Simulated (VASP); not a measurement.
# ScPt (Pm-3m) in VASP: a series of runs, part 3 of 3

VASP 6.6.1.

## (5) Single point, r2SCAN+D3(BJ)

This run uses another cell than the first one, of 17.48 Å³/atom.

File POSCAR:

```
ScPt
1.0
    3.2700000000      0.0000000000      0.0000000000
    0.0000000000      3.2700000000      0.0000000000
    0.0000000000      0.0000000000      3.2700000000
Sc Pt
1 1
Direct
    0.5000000000      0.5000000000      0.5000000000
    0.0000000000      0.0000000000      0.0000000000
```

File INCAR.step1:

```
SYSTEM = ScPt
  PREC = Accurate
  ENCUT = 520
  ISMEAR = 1
  SIGMA = 0.1
  LREAL = .False.
  LASPH = .True.
  NELM = 100
  NBANDS = 18
  GGA = PE
  ALGO = Normal
  EDIFF = 1E-4
  LWAVE = .True.
  LCHARG = .False.
```

File INCAR.step2:

```
SYSTEM = ScPt
  PREC = Accurate
  ENCUT = 520
  EDIFF = 1E-6
  ISMEAR = 1
  SIGMA = 0.1
  LREAL = .False.
  LASPH = .True.
  NELM = 100
  ALGO = Normal
  ISIF = 2
  LWAVE = .False.
  LCHARG = .False.
  METAGGA = R2SCAN
  LMIXTAU = .True.
  IVDW = 12
  VDW_S6 = 1.0
  VDW_S8 = 0.78981345
  VDW_A1 = 0.49484001
  VDW_A2 = 5.73083694
  NBANDS = 18
  ISTART = 1
```

File KPOINTS:

```
regular mesh
0
Gamma
  9 9 9
  0 0 0
```

Potentials or basis: VASP PAW PBE potentials, release 64 (Sc_sv, Pt).

Run with:

```bash
$ cat potpaw_PBE.64/Sc_sv/POTCAR potpaw_PBE.64/Pt/POTCAR > POTCAR
$ cp INCAR.step1 INCAR
$ mpirun -np 1 vasp_std > vasp.out
$ cp INCAR.step2 INCAR
$ mpirun -np 1 vasp_std > vasp.out
```

OUTCAR:

```text
SYSTEM = ScPt
   PREC = Accurate
   ENCUT = 520
   EDIFF = 1E-6
   ISMEAR = 1
   LREAL = .False.
   LASPH = .True.
   NELM = 100
   ISIF = 2
   METAGGA = R2SCAN
   IVDW = 12
   ISTART = 1
 IVDW          = 12

 ion  position               nearest neighbor table
   1  0.500  0.500  0.500-   2 2.83   2 2.83   2 2.83   2 2.83   2 2.83   2 2.83   2 2.83   2 2.83

   2  0.000  0.000  0.000-   1 2.83   1 2.83   1 2.83   1 2.83   1 2.83   1 2.83   1 2.83   1 2.83

  LATTYP: Found a simple cubic cell.
 ALAT       =     3.2700000000

  Lattice vectors:

 A1 = (   3.2700000000,   0.0000000000,   0.0000000000)
 A2 = (   0.0000000000,   3.2700000000,   0.0000000000)
 A3 = (   0.0000000000,   0.0000000000,   3.2700000000)

Analysis of symmetry for initial positions (statically):
=====================================================================
 Subroutine PRICEL returns:
 Original cell was already a primitive cell.

 Routine SETGRP: Setting up the symmetry group for a
 simple cubic supercell.

 Subroutine GETGRP returns: Found 48 space group operations
 (whereof 48 operations were pure point group operations)
 out of a pool of 48 trial point group operations.

The static configuration has the point symmetry O_h .

[... 160 lines left out ...]
 E-fermi :   7.8588     XC(G=0): -12.9097

 val. band max:        7.8538295529   @ k =   0.4444   0.3333   0.0000
 cond. band min:       7.9529491075   @ k =   0.4444   0.4444   0.2222
 fundamental gap:      0.0991195546
 Fermi energy:         7.8588332095

 k-point     1 :       0.0000    0.0000    0.0000
  band No.  band energies     occupation
      1     -43.9763      2.00000
      2     -21.5349      2.00000
      3     -21.5349      2.00000
      4     -21.5349      2.00000
      5      -0.5087      2.00000
      6       2.5528      2.00000
[... 481 lines left out ...]
      5       2.5076      2.00000
      6       2.9032      2.00000
[... 10 lines left out ...]
     17      15.6892      0.00000
     18      18.8002      0.00000

 [... further k-points ...]

------------------------ aborting loop because EDIFF is reached ----------------------------------------

 Edisp (eV)   -0.57332

 E8    (eV) :    -0.2169

  FORCE on cell =-STRESS in cart. coord.  units (eV):
  Direction    XX          YY          ZZ          XY          YZ          ZX
  --------------------------------------------------------------------------------------
  -------------------------------------------------------------------------------------
  Total       0.02550     0.02550     0.02550    -0.00000     0.00000    -0.00000
  in kB       1.16835     1.16835     1.16835    -0.00000     0.00000    -0.00000
  external pressure =        1.17 kB  Pullay stress =        0.00 kB

 VOLUME and BASIS-vectors are now :
 -----------------------------------------------------------------------------
  energy-cutoff  :      520.00
  volume of cell :       34.97
      direct lattice vectors                 reciprocal lattice vectors
     3.270000000  0.000000000  0.000000000     0.305810398  0.000000000  0.000000000
     0.000000000  3.270000000  0.000000000     0.000000000  0.305810398  0.000000000
     0.000000000  0.000000000  3.270000000     0.000000000  0.000000000  0.305810398

 POSITION                                       TOTAL-FORCE (eV/Angst)
 -----------------------------------------------------------------------------------
      1.63500      1.63500      1.63500         0.000000      0.000000      0.000000
      0.00000      0.00000      0.00000         0.000000      0.000000      0.000000
 -----------------------------------------------------------------------------------
    total drift:                                0.000000      0.000000     -0.000000

  FREE ENERGIE OF THE ION-ELECTRON SYSTEM (eV)
  ---------------------------------------------------
  free  energy   TOTEN  =       -66.0703102994 eV

  energy  without entropy=      -66.0701601585  energy(sigma->0) =      -66.07026025
```

OUTCAR.step1:

```text
SYSTEM = ScPt
   PREC = Accurate
   ENCUT = 520
   ISMEAR = 1
   LREAL = .False.
   LASPH = .True.
[... 726 lines left out ...]
      1.63500      1.63500      1.63500         0.000000      0.000000      0.000000
      0.00000      0.00000      0.00000         0.000000      0.000000      0.000000
 -----------------------------------------------------------------------------------
    total drift:                                0.000000      0.000000     -0.000000

  FREE ENERGIE OF THE ION-ELECTRON SYSTEM (eV)
  ---------------------------------------------------
  free  energy   TOTEN  =       -14.7586072587 eV

  energy  without entropy=      -14.7582176441  energy(sigma->0) =      -14.75847739
```

OSZICAR.step1:

```text
N       E                     dE             d eps       ncg     rms          rms(c)
DAV:   1     0.194335813388E+03    0.19434E+03   -0.10496E+04  1300   0.121E+03
DAV:   2    -0.673154166781E+01   -0.20107E+03   -0.19454E+03  1260   0.370E+02
DAV:   3    -0.157995812618E+02   -0.90680E+01   -0.85716E+01  1584   0.841E+01
DAV:   4    -0.160408621648E+02   -0.24128E+00   -0.24045E+00  1784   0.135E+01
DAV:   5    -0.160440213130E+02   -0.31591E-02   -0.31590E-02  1676   0.136E+00    0.962E+00
DAV:   6    -0.149604718633E+02    0.10835E+01   -0.16942E+00  1706   0.181E+01    0.406E+00
DAV:   7    -0.147849456634E+02    0.17553E+00   -0.68326E-01  1644   0.653E+00    0.115E+00
DAV:   8    -0.147627012655E+02    0.22244E-01   -0.82959E-02  1860   0.292E+00    0.604E-01
DAV:   9    -0.147592687785E+02    0.34325E-02   -0.18774E-02  1600   0.202E+00    0.226E-01
DAV:  10    -0.147587195994E+02    0.54918E-03   -0.52010E-03  1654   0.986E-01    0.760E-02
DAV:  11    -0.147586079073E+02    0.11169E-03   -0.51225E-04  1572   0.299E-01    0.789E-03
DAV:  12    -0.147586072587E+02    0.64864E-06   -0.12814E-05   684   0.404E-02
   1 F= -.14758607E+02 E0= -.14758477E+02  d E =-.389615E-03
```

Wall time 53 s (1 thread of Intel Xeon 8259CL, shared host); peak memory 0.17 GiB.

What came out:

```yaml
Free_energy: -66.0703 eV
Pressure: 0.1 GPa
Band_gap_on_the_k_mesh: zero (an odd number of electrons rules out a gap without spin polarisation)
Dispersion_energy_per_atom: -0.287 eV
```

Caveat: the PAW data sets were made with another functional, which shifts forces and pressure a little; spin-orbit coupling is left out, which moves the levels of the heavy elements.

## (6) Single point, r2SCAN+D3(BJ)

This run uses another cell than the first one, of 18.18 Å³/atom.

File POSCAR:

```
ScPt
1.0
    3.3130312505      0.0000000000      0.0000000000
    0.0000000000      3.3130312505      0.0000000000
    0.0000000000      0.0000000000      3.3130312505
Sc Pt
1 1
Direct
    0.5000000000      0.5000000000      0.5000000000
    0.0000000000      0.0000000000      0.0000000000
```

File INCAR.step1:

```
SYSTEM = ScPt
PREC = Accurate
ENCUT = 520
ISMEAR = 1
SIGMA = 0.1
LREAL = .False.
LASPH = .True.
NELM = 80
NBANDS = 18
GGA = PE
ALGO = Normal
EDIFF = 1E-4
LWAVE = .True.
LCHARG = .False.
```

File INCAR.step2:

```
SYSTEM = ScPt
PREC = Accurate
ENCUT = 520
EDIFF = 1E-6
ISMEAR = 1
SIGMA = 0.1
LREAL = .False.
LASPH = .True.
NELM = 80
ALGO = Normal
ISIF = 2
LWAVE = .False.
LCHARG = .False.
METAGGA = R2SCAN
LMIXTAU = .True.
IVDW = 12
VDW_S6 = 1.0
VDW_S8 = 0.78981345
VDW_A1 = 0.49484001
VDW_A2 = 5.73083694
NBANDS = 18
ISTART = 1
```

KPOINTS is that of step 5.

Potentials or basis: VASP PAW PBE potentials, release 64 (Sc_sv, Pt).

Run with:

```bash
$ cat potpaw_PBE.64/Sc_sv/POTCAR potpaw_PBE.64/Pt/POTCAR > POTCAR
$ cp INCAR.step1 INCAR
$ mpirun -np 1 vasp_std > vasp.out
$ cp INCAR.step2 INCAR
$ mpirun -np 1 vasp_std > vasp.out
```

It took 97 s on 1 thread of Intel Xeon 8259CL, shared host; peak memory 0.19 GiB.

Results (log left out):

```yaml
Free_energy: -66.0464 eV
Pressure: -5.6 GPa
Band_gap_on_the_k_mesh: zero (an odd number of electrons rules out a gap without spin polarisation)
Dispersion_energy_per_atom: -0.275 eV
```

Levels at points of the mesh, in eV from the Fermi level:
| k point | band 7 | band 8 | band 9 | band 10 | band 11 | band 12 | band 13 | band 14 |
| --- | --- | --- | --- | --- | --- | --- | --- | --- |
| (0.00, 0.00, 0.00) | -5.02 | -2.69 | -2.69 | -2.69 | 1.83 | 1.83 | 3.68 | 3.68 |

Caveat: the cell stands under tension; the PAW data sets were made with another functional, which shifts forces and pressure a little; spin-orbit coupling is left out, which moves the levels of the heavy elements.

## (7) Overview

```csv
cell,gap on the mesh (eV),pressure (GPa)
"a = 3.134 Å, 2 atoms",none,26.9
"a = 3.180 Å, 2 atoms",none,16.1
"a = 3.226 Å, 2 atoms",none,7.2
"a = 3.270 Å, 2 atoms",none,0.1
"a = 3.313 Å, 2 atoms",none,-5.6
```

Alike in all rows: task single point; level r2SCAN+D3(BJ); potentials or basis VASP PAW PBE potentials, release 64 (Sc_sv, Pt); no spin polarisation; k mesh 9 × 9 × 9; cutoff (eV) 520; smearing methfessel-paxton 0.1 eV.

Caveats: the PAW data sets were made with another functional, which shifts forces and pressure a little; spin-orbit coupling is left out, which moves the levels of the heavy elements; the cell stands under pressure (at least some runs); the cell stands under tension (at least some runs).

Total energies depend on the potentials used, so only differences within one code and one set of settings carry meaning.
